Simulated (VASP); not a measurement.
# Tl4C in VASP: further runs

Runs on Tl4C. Level: PBEsol. Tasks: single point.

All numbers are computed with VASP 6.6.1; they aren't measurements. Logs are shortened: lines on timing, memory, paths and dates and some standing lists are left out, and cuts for length are marked.

**1. The cell of the first run**

The cell holds a slab with vacuum, 5 atoms: a = 3.851 Å, b = 3.851 Å, c = 24.776 Å, α = 90.00°, β = 90.00°, γ = 90.00°.

**2. Single point, PBEsol**

INCAR reads:

```
SYSTEM = Tl4C
PREC = Accurate ; ENCUT = 520
EDIFF = 1E-7 ; ISMEAR = 0
SIGMA = 0.1 ; LREAL = .FALSE.
LASPH = .TRUE. ; NELM = 80
ALGO = Normal ; ISIF = 2
LWAVE = .FALSE. ; LCHARG = .FALSE.
LDIPOL = .TRUE. ; IDIPOL = 3
DIPOL = 0.5 0.5 0.483 ; GGA = PS
NBANDS = 36
```

KPOINTS reads:

```
regular mesh
0
G
  8 8 1
  0 0 0
```

POSCAR reads:

```
Tl4C
1.0
    3.8507104429      0.0000000000      0.0000000000
    0.0000000000      3.8507104429      0.0000000000
    0.0000000000      0.0000000000     24.7760656643
Tl C
4 1
Direct
    0.5000000000      0.5000000000      0.3430730333
    0.0000000000      0.0000000000      0.4207833223
    0.5000000000      0.5000000000      0.4980820583
    0.0000000000      0.0000000000      0.5703402894
    0.2500000000      0.5000000000      0.5803528356
```

Potentials or basis: VASP PAW PBE potentials, release 64 (Tl_d, C).

Launch:

```console
$ cat potpaw_PBE.64/Tl_d/POTCAR potpaw_PBE.64/C/POTCAR > POTCAR
$ mpirun -np 1 vasp_std > vasp.out
```

OUTCAR:

```text
SYSTEM = Tl4C
   PREC = Accurate
   ENCUT = 520
   EDIFF = 1E-7
   ISMEAR = 0
   LREAL = .FALSE.
   LASPH = .TRUE.
   NELM = 80
   ISIF = 2
   GGA = PS

 ion  position               nearest neighbor table
   1  0.500  0.500  0.343-   2 3.33   2 3.33   2 3.33   2 3.33   3 3.84
   2  0.000  0.000  0.421-   3 3.33   3 3.33   3 3.33   3 3.33   1 3.33   1 3.33   1 3.33   1 3.33
                             4 3.71
   3  0.500  0.500  0.498-   5 2.25   4 3.26   4 3.26   4 3.26   4 3.26   2 3.33   2 3.33   2 3.33
                             2 3.33   1 3.84
   4  0.000  0.000  0.570-   5 2.17   5 2.17   3 3.26   3 3.26   3 3.26   3 3.26   2 3.71
   5  0.250  0.500  0.580-   4 2.17   4 2.17   3 2.25

  LATTYP: Found a simple tetragonal cell.
 ALAT       =     3.8507104429
 C/A-ratio  =     6.4341544325

  Lattice vectors:

 A1 = (   3.8507104429,   0.0000000000,   0.0000000000)
 A2 = (   0.0000000000,   3.8507104429,   0.0000000000)
 A3 = (   0.0000000000,   0.0000000000,  24.7760656643)

Analysis of symmetry for initial positions (statically):
=====================================================================
 Subroutine PRICEL returns:
 Original cell was already a primitive cell.

 Routine SETGRP: Setting up the symmetry group for a
 simple tetragonal supercell.

 Subroutine GETGRP returns: Found  2 space group operations
 (whereof  2 operations were pure point group operations)
 out of a pool of 16 trial point group operations.

The static configuration has the point symmetry C_1h.

Analysis of symmetry for dynamics (positions and initial velocities):
=====================================================================
 Subroutine PRICEL returns:
 Original cell was already a primitive cell.

 Routine SETGRP: Setting up the symmetry group for a
 simple tetragonal supercell.

 Subroutine GETGRP returns: Found  2 space group operations
 (whereof  2 operations were pure point group operations)
 out of a pool of 16 trial point group operations.

The dynamic configuration has the point symmetry C_1h.

 Subroutine INISYM returns: Found  2 space group operations
 (whereof  2 operations are pure point group operations),
 and found     1 'primitive' translations

----------------------------------------------------------------------------------------

                                     Primitive cell

  volume of cell :     367.3788

  direct lattice vectors                    reciprocal lattice vectors
     3.850710443  0.000000000  0.000000000     0.259692339  0.000000000  0.000000000
     0.000000000  3.850710443  0.000000000     0.000000000  0.259692339  0.000000000
     0.000000000  0.000000000 24.776065664     0.000000000  0.000000000  0.040361533

  length of vectors
     3.850710443  3.850710443 24.776065664     0.259692339  0.259692339  0.040361533

  position of ions in fractional coordinates (direct lattice)
     0.500000000  0.500000000  0.343073033
     0.000000000  0.000000000  0.420783322
     0.500000000  0.500000000  0.498082058
     0.000000000  0.000000000  0.570340289
     0.250000000  0.500000000  0.580352836

  ion indices of the primitive-cell ions
   primitive index   ion index
                 1           1
                 2           2
                 3           3
                 4           4
                 5           5

----------------------------------------------------------------------------------------

 KPOINTS: regular mesh

Automatic generation of k-mesh.
 Grid dimensions read from file:
 generate k-points for:    8    8    1

 Generating k-lattice:

  Cartesian coordinates                     Fractional coordinates (reciprocal lattice)
     0.032461542  0.000000000  0.000000000     0.125000000  0.000000000  0.000000000
     0.000000000  0.032461542  0.000000000     0.000000000  0.125000000  0.000000000
     0.000000000  0.000000000  0.040361533     0.000000000  0.000000000  1.000000000

  Length of vectors
     0.032461542  0.032461542  0.040361533

  Shift w.r.t. Gamma in fractional coordinates (k-lattice)
     0.000000000  0.000000000  0.000000000

 Subroutine IBZKPT returns following result:
 ===========================================

 Found     25 irreducible k-points:

 Following reciprocal coordinates:
            Coordinates               Weight
  0.000000  0.000000  0.000000      1.000000
  0.125000  0.000000  0.000000      2.000000
  0.000000  0.125000  0.000000      2.000000
  0.250000  0.000000  0.000000      2.000000
  0.000000  0.250000  0.000000      2.000000
  0.375000  0.000000  0.000000      2.000000
[... 16 lines left out ...]
  0.500000  0.375000  0.000000      2.000000
 -0.375000  0.500000  0.000000      2.000000
   k-points           NKPTS =     25   k-points in BZ     NKDIM =     25   number of bands    NBANDS=     36
   number of dos      NEDOS =    301   number of ions     NIONS =      5
   total plane-waves  NPLWV = 172800
   dimension x,y,z NGX =    30 NGY =   30 NGZ =  192
   dimension x,y,z NGXF=    60 NGYF=   60 NGZF=  384
   ions per type =               4   1
   NGX,Y,Z   is equivalent  to a cutoff of  12.95, 12.95, 12.88 a.u.
   NGXF,Y,Z  is equivalent  to a cutoff of  25.90, 25.90, 25.77 a.u.
 SYSTEM =  Tl4C
   PREC   = accura    normal or accurate (medium, high low for compatibility)
   ISTART =      0    job   : 0-new  1-cont  2-samecut
   ICHARG =      2    charge: 1-file 2-atom 10-const
   ISPIN  =      1    spin polarized calculation?
   LNONCOLLINEAR =      F non collinear calculations
   LSORBIT =      F    spin-orbit coupling
   LASPH  =      T    aspherical Exc in radial PAW
   ENCUT  =  520.0 eV  38.22 Ry    6.18 a.u.   7.16  7.16 46.07*2*pi/ulx,y,z
   NELM   =     80;   NELMIN=  2; NELMDL= -5     # of ELM steps
   EDIFF  = 0.1E-06   stopping-criterion for ELM
   LREAL  =      F    real-space projection
   EDIFFG = 0.1E-05   stopping-criterion for IOM
   NSW    =      0    number of steps for IOM
   IBRION =     -1    ionic relax: 0-MD 1-quasi-New 2-CG
   NFREE  =      0    steps in history (QN), initial steepest desc. (CG)
   ISIF   =      2    stress and relaxation
   ISYM   =      2    0-nonsym 1-usesym 2-fastsym
   POTIM  = 0.5000    time-step for ionic-motion
   TEBEG  =    0.0;   TEEND  =   0.0 temperature during run
   PSTRESS=    0.0 pullay stress
   NELECT =      56.0000    total number of electrons
   NUPDOWN=      -1.0000    fix difference up-down
   EMIN   =  10.00;   EMAX   =-10.00  energy-range for DOS
   EFERMI =   0.00;   METHOD = LEGACY
   ISMEAR =     0;   SIGMA  =   0.10  broadening in eV -4-tet -1-fermi 0-gaus
   EFERMI_NEDOS =   21; number of points for ismear=-14 and -15
   IALGO  =     38    algorithm
   IMIX   =      4    mixing-type and parameters
     AMIX     =   0.40;   BMIX     =  1.00
     AMIX_MAG =   1.60;   BMIX_MAG =  1.00
  volume/ion in A,a.u.               =      73.48       495.84
  Fermi-wavevector in a.u.,A,eV,Ry     =   0.874513  1.652589 10.405362  0.764773
  Thomas-Fermi vector in A             =   1.994054
   LORBIT       =      0    0 simple, 1 ext, 2 COOP (PROOUT), +10 PAW based schemes
   GGA     = PS    functional components
   LHFCALC =     F    Hartree Fock is set to
   AEXX    =    0.0000 exact exchange contribution
   IVDW    =     0    specifies the selected vdW correction
   LEPSILON=     F    determine dielectric tensor
   LRPA    =     F    only Hartree local field effects (RPA)
 non-spin polarized calculation
 Gauss-broadening in eV      SIGMA  =   0.10
  energy-cutoff  :      520.00
  volume of cell :      367.38
 maximum number of plane-waves:      9956
 NGX is ok and might be reduce to    30
   NGX = 15   NGY = 15   NGZ = 93

 dipolmoment           0.000000      0.000000     -0.039769 electrons x Angstroem

 number of electron      55.9999993 magnetization

 dipolmoment           0.000000      0.000000      0.128463 electrons x Angstroem

 Free energy of the ion-electron system (eV)
  ---------------------------------------------------
  ext. energy  EPLUGINS =         0.00000000
  ---------------------------------------------------
  free energy    TOTEN  =       -14.93405085 eV

  energy without entropy =      -14.92391285  energy(sigma->0) =      -14.92898185

 E-fermi :  -0.6037     XC(G=0):  -3.9903

 val. band max:       -0.6814668341   @ k =  -0.2500   0.3750   0.0000
 cond. band min:      -0.5989631778   @ k =   0.3750   0.3750   0.0000
 fundamental gap:      0.0825036563
 Fermi energy:        -0.6037033717

 k-point     1 :       0.0000    0.0000    0.0000
  band No.  band energies     occupation
      1     -13.8302      2.00000
      2     -12.4613      2.00000
      3     -12.4057      2.00000
      4     -12.3791      2.00000
      5     -12.3202      2.00000
      6     -12.2774      2.00000
[... 28 lines left out ...]
     35       3.7683      0.00000
     36       4.3650      0.00000

 k-point     2 :       0.1250    0.0000    0.0000
  band No.  band energies     occupation
      1     -13.8088      2.00000
      2     -12.4215      2.00000
      3     -12.4090      2.00000
      4     -12.3985      2.00000
      5     -12.3043      2.00000
      6     -12.2719      2.00000
[... 28 lines left out ...]
     35       3.8999      0.00000
     36       4.4563      0.00000

 k-point     3 :       0.0000    0.1250    0.0000
  band No.  band energies     occupation
      1     -13.7400      2.00000
      2     -12.4435      2.00000
      3     -12.4020      2.00000
      4     -12.3680      2.00000
      5     -12.3231      2.00000
      6     -12.2738      2.00000
[... 28 lines left out ...]
     35       3.9319      0.00000
     36       4.0703      0.00000
[... 742 lines left out ...]
 k-point    23 :       0.5000    0.3750    0.0000
  band No.  band energies     occupation
      1     -13.4637      2.00000
      2     -12.4371      2.00000
      3     -12.4167      2.00000
      4     -12.3927      2.00000
      5     -12.3579      2.00000
      6     -12.3146      2.00000
[... 28 lines left out ...]
     35       3.2015      0.00000
     36       4.1651      0.00000

 k-point    24 :      -0.3750    0.5000    0.0000
  band No.  band energies     occupation
      1     -13.4324      2.00000
      2     -12.4289      2.00000
      3     -12.4126      2.00000
      4     -12.3799      2.00000
      5     -12.3725      2.00000
      6     -12.2778      2.00000
[... 28 lines left out ...]
     35       3.0658      0.00000
     36       4.2718      0.00000

 [... further k-points ...]

------------------------ aborting loop because EDIFF is reached ----------------------------------------

 vacuum level on the upper side and lower side of the slab       (xc-potential included)         0.762        -0.773

  FORCE on cell =-STRESS in cart. coord.  units (eV):
  Direction    XX          YY          ZZ          XY          YZ          ZX
  --------------------------------------------------------------------------------------
  -------------------------------------------------------------------------------------
  Total        0.6614943      1.2391947      0.3310758      0.0000000      0.0000000     -0.7158516
  in kB        2.8848459      5.4042577      1.4438562      0.0000000      0.0000000     -3.1219038
  external PRESSURE =       3.2443199 kB  Pullay stress =       0.0000000 kB

 VOLUME and BASIS-vectors are now :
 -----------------------------------------------------------------------------
  energy-cutoff  :      520.00
  volume of cell :      367.38
      direct lattice vectors                 reciprocal lattice vectors
     3.850710443  0.000000000  0.000000000     0.259692339  0.000000000  0.000000000
     0.000000000  3.850710443  0.000000000     0.000000000  0.259692339  0.000000000
     0.000000000  0.000000000 24.776065664     0.000000000  0.000000000  0.040361533

 POSITION                                       TOTAL-FORCE (eV/Angst)
 -----------------------------------------------------------------------------------
      1.92536      1.92536      8.50000        -0.028919      0.000000      0.281390
      0.00000      0.00000     10.42536        -0.050891      0.000000     -0.116992
      1.92536      1.92536     12.34051         0.543653      0.000000     -0.861666
      0.00000      0.00000     14.13079        -0.085414      0.000000      0.690426
      0.96268      1.92536     14.37886        -0.378429      0.000000      0.006842
 -----------------------------------------------------------------------------------
    total drift:                               -0.000010      0.000000     -0.000079

  FREE ENERGIE OF THE ION-ELECTRON SYSTEM (eV)
  ---------------------------------------------------
  free  energy   TOTEN  =       -14.9340508544 eV

  energy  without entropy=      -14.9239128521  energy(sigma->0) =      -14.92898185

 vacuum level on the upper side and lower side of the slab         4.166         2.598
```

Wall time 14 min (1 thread of Intel Xeon Platinum 8488C (Sapphire Rapids), shared host); peak memory 0.59 GiB.

What came out:

| Item | Value |
| --- | --- |
| Free energy | -14.9341 eV |
| Largest force | 1.019 eV/Å |
| Band gap on the k mesh | zero (bands 28 and 29 overlap by 1.53 eV) |

Forces in eV/Å, atoms in the order of the input:
```
Tl  -0.029  0.000  0.281
Tl  -0.051  0.000 -0.117
Tl   0.544  0.000 -0.862
Tl  -0.085  0.000  0.690
C   -0.378  0.000  0.007
```

Caveat: the PAW data sets were made with another functional, which shifts forces and pressure a little; spin-orbit coupling is left out, which moves the levels of the heavy elements.

**3. Single point, PBEsol**

INCAR reads:

```
  ALGO = Normal
  DIPOL = 0.5 0.5 0.492
  EDIFF = 1E-7
  ENCUT = 520
  GGA = PS
  IDIPOL = 3
  ISIF = 2
  ISMEAR = 0
  LASPH = T
  LCHARG = F
  LDIPOL = T
  LREAL = F
  LWAVE = F
  NBANDS = 36
  NELM = 80
  PREC = Accurate
  SIGMA = 0.1
```

KPOINTS reads:

```
k-points
0
Gamma
  8 8 1
```

POSCAR, as its differences from that of step 2:

```diff
@@ -12,2 +12,2 @@
     0.0000000000      0.0000000000      0.5703402894
-    0.2500000000      0.5000000000      0.5803528356
+    0.2500000000      0.5000000000      0.6287866755
```

Potentials or basis: VASP PAW PBE potentials, release 64 (Tl_d, C).

Launch:

```console
$ cat potpaw_PBE.64/Tl_d/POTCAR potpaw_PBE.64/C/POTCAR > POTCAR
$ mpirun -np 1 vasp_std > vasp.out
```

It took 14 min on 1 thread of Intel Xeon Platinum 8488C (Sapphire Rapids), shared host; peak memory 0.59 GiB.

The run converged. Its results:

| Quantity | Value |
| --- | --- |
| Free energy | -13.2120 eV |
| Largest force | 1.777 eV/Å |
| Band gap on the k mesh | zero (bands 28 and 29 overlap by 1.55 eV) |

Forces in eV/Å, atoms in the order of the input:
```
Tl   0.084  0.000  0.036
Tl  -0.098  0.000 -0.025
Tl   0.119  0.000  0.161
Tl   0.397  0.000  1.533
C   -0.502  0.000 -1.705
```

Levels at points of the mesh, in eV from the Fermi level:
```csv
k point,band 25,band 26,band 27,band 28,band 29,band 30,band 31,band 32
"(0.00, 0.00, 0.00)",-2.50,0.02,0.35,0.65,1.18,2.09,2.20,2.90
"(0.50, 0.00, 0.00)",-4.78,-2.01,-1.42,-0.15,0.42,0.62,2.29,2.64
"(0.00, 0.50, 0.00)",-5.42,-2.10,-1.59,-0.04,0.27,0.75,2.57,2.97
"(0.50, 0.50, 0.00)",-4.40,-2.26,-2.25,-1.09,-0.90,-0.11,0.31,0.80
```

Caveat: the PAW data sets were made with another functional, which shifts forces and pressure a little; spin-orbit coupling is left out, which moves the levels of the heavy elements.
